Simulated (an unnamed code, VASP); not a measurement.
# HfS2: VASP beside the unnamed code, part 2 of 2

One calculation is typed for both programs; each brings its own data sets. How far apart do they land? The cell is taken from a series of runs on this material, whose earlier steps may have relaxed, scaled, displaced or heated it; both programs get it as it stands.

VASP 6.6.1 and the unnamed code.

So far: The structure; VASP: zone-centre phonons, PBE with D3(BJ).

## Step 3: unnamed code: zone-centre phonons, PBE with D3(BJ)

Level of this step: the unnamed code beside VASP: Kohn-Sham DFT, plane waves, PBE with D3(BJ) (unnamed code).

The unnamed code runs on its PAW soft_1 files.

The same cell, functional and mesh now go to the unnamed code, which takes its cutoff from its data sets.

Input file input.yaml:

```yaml
crystal:
  lattice:
    - [3.5335633066, 0.0, 0.0]
    - [-1.7667816533, 3.0601555894, 0.0]
    - [0.0, 0.0, 5.8075292088]
  atoms:
    - { symbol: S, position: [0.6666666667, 0.3333333333, 0.7436729289] }
    - { symbol: S, position: [0.3333333333, 0.6666666667, 0.2563270711] }
    - { symbol: Hf, position: [0.0, 0.0, 0.0] }
kpoints:
  mp_grid: { grid: [12, 12, 8] }
hamiltonian:
  xc: pbe
  dispersion: d3bj
  pseudopotentials: { kind: paw, paw: { folder: soft_1 } }
scf:
  occupations: { method: fixed }
output:
  eigenvalues: true
phonons:
  method: dfpt
  dielectric: true
  rigid_motions: translations
```

Started as:

```bash
$ dft run input.yaml --threads 4 --pin off --max-ram 10240MiB --backend cpu --events-out ev --progress --plain --runs-dir out
```

Numbers of over 12 decimals in the logs are rounded to 6 here.

Log:

```text
Engine: dft, aarch64-unknown-linux-gnu
Pseudopotentials: kind: paw
Pseudopotential: S, paw, valence charge 6, recommended cutoff 420 eV (normal), soft_1/S.paw
Pseudopotential: Hf, paw, valence charge 26, recommended cutoff 420 eV (normal), soft_1/Hf.paw
Functional definition: PBE
  parameter kappa = 0.804
  parameter beta = 0.066725
  exchange = pbe_x(kappa = kappa, mu = beta*pi^2/3)
  correlation = pbe_c(beta = beta)
Crystal: 3 atoms, lattice volume = 62.798 Å³
Basis set: ecut = 420 eV, 1237 PW (Γ), exchange–correlation on 48×48×80 points (8 copies of the dense FFT grid, shifted against one another)
Bands: 23, of which v1, the nominal top of the filled ones, is band 19 counted from 1 (18 counted from 0)
Symmetry: 12 space group operations
k-points: 320 of 1152 (irreducible under 2 space group operations, time reversal used)
Non-local potential: S, projectors of the file, l = 0: 2, l = 1: 2, l = 2: 1
Non-local potential: Hf, projectors of the file, l = 0: 3, l = 1: 2, l = 2: 2, l = 3: 3
PAW form: soft (Blöchl's): semilocal exchange-correlation on the pseudo side does not see the compensation charge
PAW one-centre angular grid: S, 110 points (default); XC on 64 Gauss nodes
PAW one-centre angular grid: Hf, 590 points (default); XC on 64 Gauss nodes
Initial density: superposition of atomic densities (chi_scale 0.1, normalization cell, long waves kept (reshape's long-wave potential 0.07 eV rms))
Initial wavefunctions: pseudopotential atomic-orbital guess
Functional: x = pbe(κ = 0.804, μ = 0.219515), c = pbe(β = 0.066725)
SCF iter   1: F=—  HF=-17533.879551 eV  |F-HF|=—  |Δ(HF+E_count)|=         —  Δρ=6.67e-2  dr2=9.20e0  ethr=3.10e-3  ⟨swp⟩=4.6  Hψ=29107  notcnv=0  defer=608
preconditioner: auto → Resta (q_TF=auto, 2.509 Å⁻¹)  ε∞=5.2  [insulator: Δε(μ)=0.046 eV  Ē_g=12.460 eV  n_scr=22 (ndim 8)  ℏωp=25.7 eV  f_vac=0.013  ε∞_Penn≈5.2]
SCF iter   2: F=—  HF=-17532.202082 eV  |F-HF|=—  |Δ(HF+E_count)|=    1.68e0  Δρ=2.54e-2  dr2=6.86e-1  ethr=3.10e-3  ⟨swp⟩=3.1  Hψ=17315  notcnv=0  defer=549
SCF iter   3: F=—  HF=-17532.008609 eV  |F-HF|=—  |Δ(HF+E_count)|=   1.93e-1  Δρ=1.31e-2  dr2=1.61e-1  ethr=1.80e-3  ⟨swp⟩=2.0  Hψ=12796  notcnv=0  defer=606
SCF iter   4: F=—  HF=-17531.976778 eV  |F-HF|=—  |Δ(HF+E_count)|=   3.18e-2  Δρ=6.23e-3  dr2=2.55e-2  ethr=4.25e-4  ⟨swp⟩=2.0  Hψ=14127  notcnv=0  defer=608
SCF iter   5: F=—  HF=-17531.977134 eV  |F-HF|=—  |Δ(HF+E_count)|=   3.56e-4  Δρ=2.17e-3  dr2=2.91e-3  ethr=6.71e-5  ⟨swp⟩=2.0  Hψ=12697  notcnv=0  defer=635
SCF iter   6: F=—  HF=-17531.978710 eV  |F-HF|=—  |Δ(HF+E_count)|=   1.58e-3  Δρ=4.61e-4  dr2=1.66e-4  ethr=7.66e-6  ⟨swp⟩=2.1  Hψ=12740  notcnv=0  defer=635
SCF iter   7: F=—  HF=-17531.978989 eV  |F-HF|=—  |Δ(HF+E_count)|=   2.79e-4  Δρ=1.18e-4  dr2=1.57e-5  ethr=4.37e-7  ⟨swp⟩=2.0  Hψ=13689  notcnv=0  defer=496
SCF iter   8: F=—  HF=-17531.979012 eV  |F-HF|=—  |Δ(HF+E_count)|=   2.31e-5  Δρ=3.13e-5  dr2=6.58e-7  ethr=4.13e-8  ⟨swp⟩=2.0  Hψ=12187  notcnv=0  defer=256
SCF iter   9: F=—  HF=-17531.979013 eV  |F-HF|=—  |Δ(HF+E_count)|=   3.77e-7  Δρ=9.48e-6  dr2=7.58e-8  ethr=1.73e-9  ⟨swp⟩=2.0  Hψ=13374  notcnv=0  defer=54
SCF iter  10: F=—  HF=-17531.979013 eV  |F-HF|=—  |Δ(HF+E_count)|=   1.59e-7  Δρ=2.45e-6  dr2=5.44e-9  ethr=1.99e-10  ⟨swp⟩=2.0  Hψ=12181  notcnv=0  defer=54
SCF iter  11: F=—  HF=-17531.979013 eV  |F-HF|=—  |Δ(HF+E_count)|=   7.39e-9  Δρ=9.44e-7  dr2=1.17e-9  ethr=1.43e-11  ⟨swp⟩=2.0  Hψ=12171  notcnv=0  defer=54
SCF iter  12: F=-17531.979013 eV  HF=-17531.979013 eV  |F-HF|=1.46e-11  |Δ(HF+E_count)|=  2.55e-10  Δρ=2.04e-7  dr2=2.45e-11  ethr=1.00e-12  ⟨swp⟩=10.0  Hψ=55301  notcnv=0
SCF 1 converged in 12 iterations: F = -17531.979013 eV  dr2 = 2.45e-11
  greatest PAW one-centre occupation: 0.999 electrons in one spin orbital (limit 2), on the Hf atom at site 2 (counted from 0), in its partial waves of l = 0
DFPT response loops at Γ: preconditioner auto → Resta (q_TF=auto, 2.509 Å⁻¹)  ε∞=9.2 (no band partly filled); β = 1.00, the filter's whole step (`scf.mixing.beta` (0.50) is not read by the response loops at its default; to damp them type it under 1.00, their step now; it binds the ground state too); Broyden in place of MSR1
── the response to a field inside a basis, on 14×14×8 k-points: an SCF that follows is theirs, and a resumed run solves both again ──
Bands: 20, of which v1, the nominal top of the filled ones, is band 19 counted from 1 (18 counted from 0)
k-points: 420 of 1568 (irreducible under 4 space group operations)
Initial density: handed on by an earlier stage of this run
Initial wavefunctions: pseudopotential atomic-orbital guess (no wavefunctions were taken with the density)
Eigensolver: Dense (420 Hₖ)
SCF iter   1: F=—  HF=-17531.974653 eV  |F-HF|=—  |Δ(HF+E_count)|=         —  Δρ=1.13e-4  dr2=1.40e-6  ethr=1.00e-1
preconditioner: auto → Resta (q_TF=auto, 2.509 Å⁻¹)  ε∞=7.6  [insulator: Δε(μ)=0.773 eV  Ē_g=9.958 eV  n_scr=22 (ndim 8)  ℏωp=25.7 eV  f_vac=0.034  ε∞_Penn≈7.6]
SCF iter   2: F=—  HF=-17531.974653 eV  |F-HF|=—  |Δ(HF+E_count)|=   4.96e-7  Δρ=7.40e-5  dr2=1.62e-6  ethr=3.68e-9
SCF iter   3: F=—  HF=-17531.974653 eV  |F-HF|=—  |Δ(HF+E_count)|=   2.77e-7  Δρ=3.82e-5  dr2=2.30e-7  ethr=3.68e-9
SCF iter   4: F=-17531.974654 eV  HF=-17531.974653 eV  |F-HF|=3.73e-8  |Δ(HF+E_count)|=   2.30e-7  Δρ=1.61e-5  dr2=5.32e-8  ethr=6.05e-10
SCF 1 converged in 4 iterations: F = -17531.974654 eV  dr2 = 5.32e-8
DFPT response loops at Γ: preconditioner auto → Resta (q_TF=auto, 2.509 Å⁻¹)  ε∞=8.8 (no band partly filled); β = 1.00, the filter's whole step (`scf.mixing.beta` (0.50) is not read by the response loops at its default; to damp them type it under 1.00, their step now; it binds the ground state too); Broyden in place of MSR1
SCF converged after 12 iterations
Free energy (F): -17531.979013 eV
Harris-Foulkes:  -17531.979013 eV  (|F-HF|=1.46e-11)
Internal energy: -17531.979013 eV  (E = F + TS)
E sigma→0 (E₀):  -17531.979013 eV
Fermi energy:    9.487103 eV
--- Per-component energies (eV) ---
  E_band       = -193.409749
  E_kinetic    = 618.942134
  E_local      = -9265.487088  (includes V_loc(G=0)·N_el)
  E_nonlocal   = 130.318283
  E_hartree    = 4411.803989
  E_xc         = -444.933110
  E_vxc        = -420.975795  (∫ρ·V_xc dr)
  E_paw        = -8915.281619  (= ΣΔE_a)
  E_vpaw       = -79.815551  (= ΣTr[D̂ρ^β])
  E_aug_tail   = 0.000073  (compensation charges beyond the density's cutoff)
  E_ewald      = -4066.281595
  E_disp       = -1.060080  (pairwise vdW)
  E_smearing   = -0.000000  (= −TS)
  E_closure    = -0.000000  (closes the sum)
  Σ components = -17531.979013   (vs F -17531.979013, Δ=0.00e0)
--- Band table (eV; the first three rows and the last of 320) ---
  k-point 0: bands = [... 15 lower, 6.7576, 9.4762, 9.4871, 9.4871, 11.4688, 11.4688, 11.7768, 14.6993]
  k-point 1: bands = [... 15 lower, 6.7656, 9.1474, 9.4591, 9.4591, 11.4608, 11.4608, 11.9158, 14.7734]
  k-point 2: bands = [... 15 lower, 6.7852, 8.4272, 9.3925, 9.3925, 11.4415, 11.4415, 12.1234, 14.9602]
  k-point 319: bands = [... 15 lower, 6.6976, 6.9242, 7.4392, 7.8961, 11.9649, 12.0457, 13.8923, 14.8836]
--- Phonons (Γ-DFPT): 4 representative perturbations + reference, on 320 of 1152 k-points (Σ response iterations 13) ---
  k mesh reduced under 2 symmetry operations, with k and −k counted as one. Each operation leaves every solved perturbation unchanged. A smaller set is not considered because the run solves the response to a homogeneous field
  ASR residual: 7.670e-5 → 0.000e0 eV/Å²; symmetrization residual: 5.104e-5 eV/Å²
  pairwise dispersion correction: d3bj (s6 = 1.0, s8 = 0.7875, a1 = 0.4289, a2_bohr = 4.4407), with the weights of each atom's references fixed at the reference crystal's, and the forces and stress that the weights' published response gives there kept as a pressure on the atom's counted neighbours (hamiltonian.dispersion)
  ASR residual per site (eV/Å²): 5.14e-6 5.14e-6 7.67e-5
  Γ frequencies (cm⁻¹): 0.00 0.00 0.00 153.47 153.47 257.84 257.84 318.54 341.48
  ε∞ (high-frequency dielectric tensor):
       11.542161     0.000000     0.000000
        0.000000    11.542161     0.000000
        0.000000    -0.000000     6.352283
  ε⁰ (static dielectric tensor: ions relaxed, cell fixed):
       43.896014     0.000000     0.000000
        0.000000    43.896014    -0.000000
        0.000000    -0.000000     7.056449
  ε⁰ − ε∞ (ionic part):
       32.353853     0.000000     0.000000
        0.000000    32.353853    -0.000000
        0.000000    -0.000000     0.704166
  softest optical mode at Γ: 153.47 cm⁻¹; the repairs (sum rule, projections) moved no ω² at Γ by more than (2.00 cm⁻¹)²
  Born effective charges Z* (e; rows j = field, columns β = displacement):
    site 0:
        -3.38654    0.00000   -0.00000
         0.00000   -3.38654    0.00000
        -0.00000   -0.00000   -1.03701
    site 1:
        -3.38654    0.00000   -0.00000
        -0.00000   -3.38654    0.00000
        -0.00000    0.00000   -1.03701
    site 2:
         6.77307   -0.00000    0.00000
        -0.00000    6.77307   -0.00000
         0.00000    0.00000    2.07401
  Z* charge neutrality: 2.495e-3 e pre-enforcement
  solved inside a basis spanned on kpoints, on 14×14×8 k-points, its susceptibility summed on 16×16×8: ε∞ is read to err by 5.4e-2, Z* by 4.5e-2 e (field_mesh: kpoints solves on kpoints); Z* is corrected for what the basis lacks
  optical modes at Γ without the LO–TO term, one row a degenerate level:
      ω (cm⁻¹)  modes    IR ((D/Å)²/amu)
        153.47      2            44.8712
        257.84      2             0.0000
        318.54      1             2.1037
        341.48      1             0.0000
  optical modes at Γ + LO–TO along q̂ = [1.0000, 0.0000, 0.0000]:
      ω (cm⁻¹)  modes    IR ((D/Å)²/amu)
        153.47      1            22.4356
        257.84      2             0.0000
[...]
optical modes at Γ + LO–TO along q̂ = [0.0000, 1.0000, 0.0000]:
      ω (cm⁻¹)  modes    IR ((D/Å)²/amu)
[...]
257.84      2             0.0000
        299.28      1            22.4356
        318.54      1             2.1037
        341.48      1             0.0000
  optical modes at Γ + LO–TO along q̂ = [0.0000, 0.0000, 1.0000]:
      ω (cm⁻¹)  modes    IR ((D/Å)²/amu)
        153.47      2            44.8712
        257.84      2             0.0000
        335.73      1             2.1037
        341.48      1             0.0000
```

Run time: 2 min. Hardware: 4 threads of Arm Neoverse V2, shared host; peak memory 2 GiB.

## Step 4: Side by side

Known differences besides the potentials themselves: fixed occupations in the unnamed code, narrow Gaussian smearing in VASP; the data sets hold 38 valence electrons in the unnamed code (on its PAW soft_1 files) and 22 in VASP; the cutoff is 420 eV in the unnamed code and 500 eV in VASP; the unnamed code takes the dispersion share of the force constants at frozen C6 weights, VASP differentiates the full forces; VASP uses finite displacements, the unnamed code perturbation theory. Total energies have different zeros and are not compared.

The two programs side by side:

```tsv
quantity	unnamed code	VASP	difference
optical mode 1 to 2 (cm⁻¹)	153.5	151.8	+1.10 %
optical mode 3 to 4 (cm⁻¹)	257.8	257.1	+0.30 %
optical mode 5 (cm⁻¹)	318.5	319.0	-0.15 %
optical mode 6 (cm⁻¹)	341.5	341.7	-0.07 %
```

Modes are paired by rising frequency, not by their patterns, so a pair may set unlike modes beside each other; they are those without the splitting of longitudinal modes.

## Step 5: Outcome

```yaml
r_m_s_difference_of_the_optical_zone_centre_modes_each_program_s_sorted_by_frequency_zone_centre_phonons_pbe_with_d3_bj: 1.1 cm⁻¹
difference_in_optical_mode_1_to_2_zone_centre_phonons_pbe_with_d3_bj: +1.1 %
```

In words: The r.m.s. difference of the optical zone-centre modes, each program's sorted by frequency is 1.1 cm⁻¹ (zone-centre phonons, PBE with D3(BJ)). The data sets hold unlike numbers of valence electrons (38 in the unnamed code and 22 in VASP), so part of the differences may come from the potentials. Among the rows given in per cent, the largest difference of the zone-centre phonons, PBE with D3(BJ) pair is in optical mode 1 to 2, +1.1 %. How closely two codes agree says nothing of how well the functional describes the real material.

[Lines on the potential files, build, host, timing and source positions are cut from VASP's logs without a mark.]

[Logs are printed without paths, hosts, clocks, repeated set-up lines and the standing remarks that a program may print on its own settings, such as how far it seeks lower states.]

[Hosts, paths, dates, database ids (printed as entryN), source tags and the programs' standing remarks are cut or masked in the printed files.]

[VASP runs that did not converge can be left out without a line of their own.]
